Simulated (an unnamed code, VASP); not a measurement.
# Sn7Ge57 (Ge0.894Sn0.106, diamond-type) in two plane-wave programs

One calculation is typed for both programs; each brings its own data sets. How far apart do they land? The cell is invented: As first built, before any earlier steps moved the atoms or strained the cell (in the runner's words): 2x2x2 conventional cells of the Ge type (64 atoms: 57 Ge, 7 Sn); Ge/Sn share their sites, the best of 600 random draws by like-pair counts in two shells; start lattice by linear mixing of the end members' cells; atoms moved at random by 0.02 A. It may not be a known or stable phase. Of the first pair: The structure shown is the start of the unnamed-code relaxation below; VASP solves that cell, so the two are compared at the walk's first step.

Calculated with the unnamed code; plane waves, with VASP 6.6.1 beside it; PBE.

### Step 1. The structure

The cell holds 64 atoms: 57 Ge and 7 Sn. Cell: a = 11.487 Å, b = 11.487 Å, c = 11.487 Å, α = 90.0°, β = 90.0°, γ = 90.0°. It derives from Ge (Ge type, space group 227), repeated 2×2×2. As first built, before any earlier steps moved the atoms or strained the cell (in the runner's words): 2x2x2 conventional cells of the Ge type (64 atoms: 57 Ge, 7 Sn); Ge/Sn share their sites, the best of 600 random draws by like-pair counts in two shells; start lattice by linear mixing of the end members' cells; atoms moved at random by 0.02 A.

### Step 2. The unnamed code: relaxation, PBE

The unnamed code runs on its default PAW (the set named soft_2) files.

The two programs are compared at the cell with which this relaxation starts, whose forces are those of its first step.

The input, input.yaml:

```yaml
crystal:
  lattice:
    - [11.48712, 0.0, 0.0]
    - [0.0, 11.48712, 0.0]
    - [0.0, 0.0, 11.48712]
  atoms:
    - { symbol: Ge, position: [0.99812, 0.00093, 0.24874] }
    - { symbol: Ge, position: [0.12542, 0.37456, 0.12473] }
    - { symbol: Ge, position: [0.99712, 0.25043, 0.00234] }
    - { symbol: Ge, position: [0.12482, 0.12405, 0.37424] }
    - { symbol: Ge, position: [0.25137, 0.00076, 0.00091] }
    - { symbol: Ge, position: [0.37683, 0.37618, 0.37504] }
    - { symbol: Ge, position: [0.25142, 0.25046, 0.24539] }
    - { symbol: Ge, position: [0.99957, 0.99787, 0.74922] }
    - { symbol: Ge, position: [0.12644, 0.37884, 0.62487] }
    - { symbol: Ge, position: [0.00286, 0.24871, 0.49894] }
    - { symbol: Ge, position: [0.12741, 0.12505, 0.87405] }
    - { symbol: Ge, position: [0.24689, 0.00114, 0.49783] }
    - { symbol: Ge, position: [0.00116, 0.49805, 0.25222] }
    - { symbol: Ge, position: [0.99633, 0.7483, 0.00194] }
    - { symbol: Ge, position: [0.12608, 0.62634, 0.37499] }
    - { symbol: Ge, position: [0.25152, 0.50362, 0.0017] }
    - { symbol: Ge, position: [0.37764, 0.87216, 0.37709] }
    - { symbol: Ge, position: [0.2501, 0.75117, 0.24994] }
    - { symbol: Ge, position: [0.37609, 0.62355, 0.12318] }
    - { symbol: Ge, position: [0.12582, 0.87616, 0.62494] }
    - { symbol: Ge, position: [0.99702, 0.75338, 0.49683] }
    - { symbol: Ge, position: [0.12286, 0.62276, 0.87388] }
    - { symbol: Ge, position: [0.25273, 0.50248, 0.49855] }
    - { symbol: Ge, position: [0.37473, 0.87316, 0.87528] }
    - { symbol: Ge, position: [0.25124, 0.75394, 0.75045] }
    - { symbol: Ge, position: [0.37577, 0.62592, 0.62317] }
    - { symbol: Ge, position: [0.49927, 0.99891, 0.2501] }
    - { symbol: Ge, position: [0.62498, 0.37372, 0.12489] }
    - { symbol: Ge, position: [0.49838, 0.248, 0.99903] }
    - { symbol: Ge, position: [0.62588, 0.12518, 0.37348] }
    - { symbol: Ge, position: [0.75134, 0.00058, 0.00178] }
    - { symbol: Ge, position: [0.87286, 0.37419, 0.37521] }
    - { symbol: Ge, position: [0.74977, 0.24953, 0.2511] }
    - { symbol: Ge, position: [0.87691, 0.12663, 0.12544] }
    - { symbol: Ge, position: [0.50212, 0.99984, 0.75133] }
    - { symbol: Ge, position: [0.6255, 0.37429, 0.62166] }
    - { symbol: Ge, position: [0.49726, 0.24893, 0.50067] }
    - { symbol: Ge, position: [0.62309, 0.12894, 0.87464] }
    - { symbol: Ge, position: [0.74801, 0.00148, 0.50259] }
    - { symbol: Ge, position: [0.87533, 0.37417, 0.87876] }
    - { symbol: Ge, position: [0.75123, 0.25139, 0.7502] }
    - { symbol: Ge, position: [0.87817, 0.12366, 0.62642] }
    - { symbol: Ge, position: [0.50149, 0.49741, 0.25191] }
    - { symbol: Ge, position: [0.62213, 0.87542, 0.12421] }
    - { symbol: Ge, position: [0.50091, 0.74887, 0.9999] }
    - { symbol: Ge, position: [0.62274, 0.62638, 0.37302] }
    - { symbol: Ge, position: [0.75013, 0.49514, 0.00107] }
    - { symbol: Ge, position: [0.87332, 0.876, 0.37508] }
    - { symbol: Ge, position: [0.75045, 0.74882, 0.25109] }
    - { symbol: Ge, position: [0.49666, 0.50145, 0.74795] }
    - { symbol: Ge, position: [0.62518, 0.87405, 0.62606] }
    - { symbol: Ge, position: [0.50029, 0.74836, 0.50069] }
    - { symbol: Ge, position: [0.62761, 0.6236, 0.87617] }
    - { symbol: Ge, position: [0.74756, 0.49798, 0.50061] }
    - { symbol: Ge, position: [0.87339, 0.87667, 0.87615] }
    - { symbol: Ge, position: [0.75027, 0.74759, 0.74823] }
    - { symbol: Ge, position: [0.87838, 0.62618, 0.62428] }
    - { symbol: Sn, position: [0.37877, 0.12187, 0.12441] }
    - { symbol: Sn, position: [0.37446, 0.3752, 0.87313] }
    - { symbol: Sn, position: [0.25077, 0.25121, 0.74843] }
    - { symbol: Sn, position: [0.37797, 0.12601, 0.62647] }
    - { symbol: Sn, position: [0.12538, 0.87671, 0.1269] }
    - { symbol: Sn, position: [0.99708, 0.50129, 0.74983] }
    - { symbol: Sn, position: [0.8716, 0.62548, 0.12519] }
kpoints:
  mp_grid: { grid: [2, 2, 2], shift: [0.5, 0.5, 0.5] }
hamiltonian:
  xc: pbe
scf:
  occupations: { method: fermi_dirac, width: 0.01 }
output:
  forces: true
  stress: true
relax:
  f_tol: 0.02
  max_steps: 45
  cell: { stress_tol: 0.1 }
```

The run is started by

```sh
$ dft run input.yaml --threads 8 --pin off --max-ram 15360MiB --backend cpu --events-out ev --progress --plain --runs-dir out
```

Numbers of over 12 decimals in the logs are rounded to 6 here.

What it wrote:

```text
The last accepted step is kept in <dir> (removed where the run ends without a failure and the disk answers)
Engine: dft, aarch64-unknown-linux-gnu
Pseudopotentials: kind: paw
Pseudopotential: Ge, paw, valence charge 14, recommended cutoff 420 eV (normal), Ge.paw
Pseudopotential: Sn, paw, valence charge 14, recommended cutoff 420 eV (normal), Sn.paw
Functional definition: PBE
  parameter kappa = 0.804
  parameter beta = 0.066725
  exchange = pbe_x(kappa = kappa, mu = beta*pi^2/3)
  correlation = pbe_c(beta = beta)
Crystal: 64 atoms, lattice volume = 1515.771 Å³
Basis set: ecut = 420 eV, 29423 PW (Γ), exchange–correlation on 160×160×160 points (8 copies of the dense FFT grid, shifted against one another)
Bands: 538, of which v1, the nominal top of the filled ones, is band 448 counted from 1 (447 counted from 0)
Symmetry: 1 space group operations
Space group: P1 (ITA 1), of the structure as read, at distance tolerance 1.1e-4 Å
k-points: 4 of 8 (time reversal used)
Non-local potential: Ge, projectors of the file, l = 0: 2, l = 1: 2, l = 2: 3, l = 3: 1
Non-local potential: Sn, projectors of the file, l = 0: 2, l = 1: 2, l = 2: 2, l = 3: 2
PAW form: soft (Blöchl's): semilocal exchange-correlation on the pseudo side does not see the compensation charge
PAW one-centre angular grid: Ge, 590 points (default); XC on 64 Gauss nodes
PAW one-centre angular grid: Sn, 590 points (default); XC on 64 Gauss nodes
Initial density: superposition of atomic densities (neutral atoms: chi_scale 0, normalization atom), corrected by the library's trained network
Initial wavefunctions: pseudopotential atomic-orbital guess
Functional: x = pbe(κ = 0.804, μ = 0.219515), c = pbe(β = 0.066725)
SCF iter   1: F=—  HF=-286977.608128 eV  |F-HF|=—  |Δ(HF+E_count)|=         —  Δρ=1.22e-3  dr2=4.45e-2  ethr=1.77e-3  ⟨swp⟩=6.0  Hψ=7896  notcnv=0
preconditioner: auto → Resta (q_TF=auto, 2.499 Å⁻¹)  ε∞=2.7  [insulator: Δε(μ)=0.482 eV  Ē_g=22.079 eV  σ=0.010 eV  W_gap=1.00  n_scr=388 (ndim 8)  ℏωp=28.5 eV  f_vac=0.075  D(μ)=0.00/eV (n_scr^D=0)  ε∞_Penn≈2.7]
SCF iter   2: F=—  HF=-286977.575793 eV  |F-HF|=—  |Δ(HF+E_count)|=   3.23e-2  Δρ=7.84e-4  dr2=9.37e-3  ethr=4.97e-6  ⟨swp⟩=2.0  Hψ=4288  notcnv=0  defer=340
SCF iter   3: F=—  HF=-286977.575552 eV  |F-HF|=—  |Δ(HF+E_count)|=   2.40e-4  Δρ=3.57e-4  dr2=2.54e-3  ethr=1.05e-6  ⟨swp⟩=2.0  Hψ=3624  notcnv=0  defer=340
SCF iter   4: F=—  HF=-286977.577066 eV  |F-HF|=—  |Δ(HF+E_count)|=   1.51e-3  Δρ=1.18e-4  dr2=3.60e-4  ethr=2.84e-7  ⟨swp⟩=2.0  Hψ=2343  notcnv=0  defer=340
SCF iter   5: F=—  HF=-286977.577447 eV  |F-HF|=—  |Δ(HF+E_count)|=   3.81e-4  Δρ=4.44e-5  dr2=1.55e-4  ethr=4.02e-8  ⟨swp⟩=2.2  Hψ=3581  notcnv=0  defer=340
SCF iter   6: F=—  HF=-286977.577467 eV  |F-HF|=—  |Δ(HF+E_count)|=   2.00e-5  Δρ=2.47e-5  dr2=2.04e-5  ethr=1.73e-8  ⟨swp⟩=2.0  Hψ=2150  notcnv=0  defer=340
SCF iter   7: F=—  HF=-286977.579031 eV  |F-HF|=—  |Δ(HF+E_count)|=   1.56e-3  Δρ=8.19e-6  dr2=1.09e-6  ethr=2.28e-9  ⟨swp⟩=2.8  Hψ=3425  notcnv=0  defer=340
SCF iter   8: F=-286977.579032 eV  HF=-286977.579032 eV  |F-HF|=9.26e-9  |Δ(HF+E_count)|=   1.41e-6  Δρ=2.27e-6  dr2=9.27e-8  ethr=1.12e-11  ⟨swp⟩=2.0  Hψ=6284  notcnv=0
SCF 1 converged in 8 iterations: F = -286977.579032 eV  dr2 = 9.27e-8
  greatest PAW one-centre occupation: 0.998 electrons in one spin orbital (limit 2), on the Ge atom at site 26 (counted from 0), in its partial waves of l = 2
relax step   1: F+E_penalty+E_count = -286977.57903207 eV  Δ(F+E_penalty+E_count) = +0.000e0 eV  max|allowed force component| = 2.693e0 eV/Å  Δτ_max = 0.0000 Å  P = +4.696 GPa  Ω = 1515.771 Å³  (8 SCF iters, dr2 threshold 1.00e-7 eV, accepted)
Crystal: 64 atoms, lattice volume = 1603.401 Å³
Basis set: ecut = 420 eV, 31437 PW (Γ), exchange–correlation on 160×160×160 points (8 copies of the dense FFT grid, shifted against one another)
Initial density: handed on by an earlier stage of this run
Initial wavefunctions: those handed on with the density
iter 1 solved again at ethr=5.89e-5 eV; its pass at ethr=3.10e-3 eV (dr2=5.28e-1 eV) is discarded
SCF iter   1: F=—  HF=-286981.578328 eV  |F-HF|=—  |Δ(HF+E_count)|=         —  Δρ=7.57e-3  dr2=5.33e-1  ethr=5.89e-5  ⟨swp⟩=3.0  Hψ=10535  notcnv=0
preconditioner: auto → Resta (q_TF=auto, 2.476 Å⁻¹)  ε∞=2.6  [insulator: Δε(μ)=0.278 eV  Ē_g=21.880 eV  σ=0.010 eV  W_gap=1.00  n_scr=436 (ndim 8)  ℏωp=27.8 eV  f_vac=0.096  D(μ)=0.00/eV (n_scr^D=0)  ε∞_Penn≈2.6]
SCF iter   2: F=—  HF=-286981.561971 eV  |F-HF|=—  |Δ(HF+E_count)|=   1.64e-2  Δρ=3.96e-3  dr2=1.37e-1  ethr=5.89e-5  ⟨swp⟩=3.5  Hψ=3347  notcnv=0
SCF iter   3: F=—  HF=-286981.589990 eV  |F-HF|=—  |Δ(HF+E_count)|=   2.80e-2  Δρ=9.07e-4  dr2=2.50e-2  ethr=1.53e-5  ⟨swp⟩=5.0  Hψ=3112  notcnv=0
SCF iter   4: F=—  HF=-286981.590703 eV  |F-HF|=—  |Δ(HF+E_count)|=   7.13e-4  Δρ=2.66e-4  dr2=5.09e-3  ethr=2.79e-6  ⟨swp⟩=3.8  Hψ=4500  notcnv=0
[...]
atom  12  Ge     0.00046830    -0.00163733    -0.00024476
  atom  13  Ge     0.00008206    -0.00006500    -0.00010251
  atom  14  Ge    -0.00002473     0.00013953    -0.00018335
  atom  15  Ge    -0.00076522     0.00000135     0.00034980
  atom  16  Ge    -0.00042537     0.00007584    -0.00009905
  atom  17  Ge     0.00004976    -0.00053023    -0.00094350
  atom  18  Ge     0.00116807    -0.00061892     0.00057785
  atom  19  Ge    -0.00130187     0.00031145    -0.00025083
  atom  20  Ge    -0.00040205    -0.00015781    -0.00046772
  atom  21  Ge    -0.00035060     0.00047467    -0.00006115
  atom  22  Ge     0.00035422    -0.00025822     0.00096831
  atom  23  Ge     0.00024159    -0.00060947    -0.00077719
  atom  24  Ge     0.00095784    -0.00201644    -0.00027665
  atom  25  Ge    -0.00134155     0.00091923     0.00038526
  atom  26  Ge     0.00017631     0.00090021    -0.00001096
  atom  27  Ge     0.00061556     0.00004851    -0.00092204
  atom  28  Ge     0.00087067     0.00013070    -0.00007026
  atom  29  Ge     0.00036194     0.00111142    -0.00066403
  atom  30  Ge    -0.00012059     0.00017595     0.00065767
  atom  31  Ge     0.00029835    -0.00031880     0.00059081
  atom  32  Ge     0.00055800    -0.00005009    -0.00004836
  atom  33  Ge    -0.00077923    -0.00042689     0.00028510
  atom  34  Ge    -0.00001124    -0.00007490    -0.00056486
  atom  35  Ge    -0.00074195     0.00078690    -0.00092281
[...]
atom  57  Ge     0.00010169     0.00006021     0.00027594
  atom  58  Sn    -0.00165071     0.00116038     0.00023499
  atom  59  Sn     0.00111455    -0.00045209    -0.00055604
  atom  60  Sn    -0.00115252    -0.00344449    -0.00002421
  atom  61  Sn    -0.00215737     0.00357915     0.00157079
  atom  62  Sn    -0.00069228     0.00041044    -0.00004364
  atom  63  Sn    -0.00034339     0.00222338     0.00014957
  atom  64  Sn    -0.00070508    -0.00026340     0.00001705
  max |Σ_I F_I| component: 5.76e-7 eV/Å
--- Stress (GPa, compression-positive) ---
        0.007208      -0.000220       0.000536
       -0.000220       0.006706      -0.000783
        0.000536      -0.000783       0.006382
  P = ⅓ Tr σ = 0.0068 GPa (0.068 kbar)
--- Relaxed structure (5 steps of the walk, 5 accepted, 1 SCFs on fresh bases) ---
  F+E_penalty+E_count = -286981.70903834 eV   max|allowed force component| = 3.579e-3 eV/Å   (the final SCF, on the basis selected at the relaxed cell)
  cell:  # Å, volume = 1609.1835 Å³
    - [11.718791, 0.000129726, -0.000208789]
    - [0.000129726, 11.716321, -0.00215115]
    - [-0.000208789, -0.00215115, 11.720106]
  atoms:
    - { symbol: Ge, position: [0.992488, 0.00591676, 0.255392] }
    - { symbol: Ge, position: [0.122818, 0.375425, 0.128372] }
    - { symbol: Ge, position: [0.996412, 0.247347, 0.00552573] }
    - { symbol: Ge, position: [0.120797, 0.125710, 0.375832] }
    - { symbol: Ge, position: [0.250626, -0.000929213, -0.011771] }
    - { symbol: Ge, position: [0.376333, 0.378526, 0.373767] }
    - { symbol: Ge, position: [0.244895, 0.255012, 0.256184] }
    - { symbol: Ge, position: [0.995787, 0.998003, 0.748019] }
    - { symbol: Ge, position: [0.121388, 0.377310, 0.609438] }
    - { symbol: Ge, position: [-0.00376017, 0.248478, 0.497755] }
    - { symbol: Ge, position: [0.112590, 0.118451, 0.879119] }
    - { symbol: Ge, position: [0.243752, -0.0083149, 0.491707] }
    - { symbol: Ge, position: [0.00420299, 0.495305, 0.257507] }
    - { symbol: Ge, position: [0.998785, 0.752157, -0.011722] }
    - { symbol: Ge, position: [0.127314, 0.624245, 0.377823] }
    - { symbol: Ge, position: [0.245721, 0.508979, 0.011429] }
    - { symbol: Ge, position: [0.376537, 0.870550, 0.376728] }
    - { symbol: Ge, position: [0.256781, 0.744009, 0.256350] }
    - { symbol: Ge, position: [0.377700, 0.625833, 0.129108] }
    - { symbol: Ge, position: [0.123266, 0.873077, 0.624657] }
    - { symbol: Ge, position: [0.998840, 0.751161, 0.498364] }
    - { symbol: Ge, position: [0.131699, 0.631085, 0.877447] }
    - { symbol: Ge, position: [0.253216, 0.501909, 0.498536] }
    - { symbol: Ge, position: [0.378191, 0.872309, 0.872816] }
[...]
- { symbol: Ge, position: [0.506979, 0.508463, 0.741741] }
    - { symbol: Ge, position: [0.626829, 0.873493, 0.625529] }
    - { symbol: Ge, position: [0.500008, 0.750197, 0.501900] }
    - { symbol: Ge, position: [0.625869, 0.627144, 0.872257] }
    - { symbol: Ge, position: [0.750229, 0.501760, 0.497020] }
    - { symbol: Ge, position: [0.872139, 0.875386, 0.870694] }
    - { symbol: Ge, position: [0.749072, 0.751537, 0.748259] }
    - { symbol: Ge, position: [0.868434, 0.631938, 0.618639] }
    - { symbol: Sn, position: [0.376374, 0.124910, 0.126101] }
    - { symbol: Sn, position: [0.381440, 0.384553, 0.881207] }
    - { symbol: Sn, position: [0.238450, 0.249589, 0.749145] }
    - { symbol: Sn, position: [0.382362, 0.116736, 0.617693] }
    - { symbol: Sn, position: [0.125170, 0.875061, 0.126712] }
    - { symbol: Sn, position: [0.997485, 0.501339, 0.749123] }
    - { symbol: Sn, position: [0.873808, 0.623429, 0.124294] }
```

The job ended after 11 min (8 threads of Arm Neoverse V2, shared host; peak memory 9.9 GiB).

[end of part 1 of 2]

[Lines on the potential files, build, host, timing and source positions are cut from VASP's logs without a mark.]

[Logs are printed without paths, hosts, clocks, repeated set-up lines and the standing remarks that a program may print on its own settings, such as how far it seeks lower states.]

[Hosts, paths, dates, database ids (printed as entryN), source tags and the programs' standing remarks are cut or masked in the printed files.]

[VASP runs that did not converge can be left out without a line of their own.]
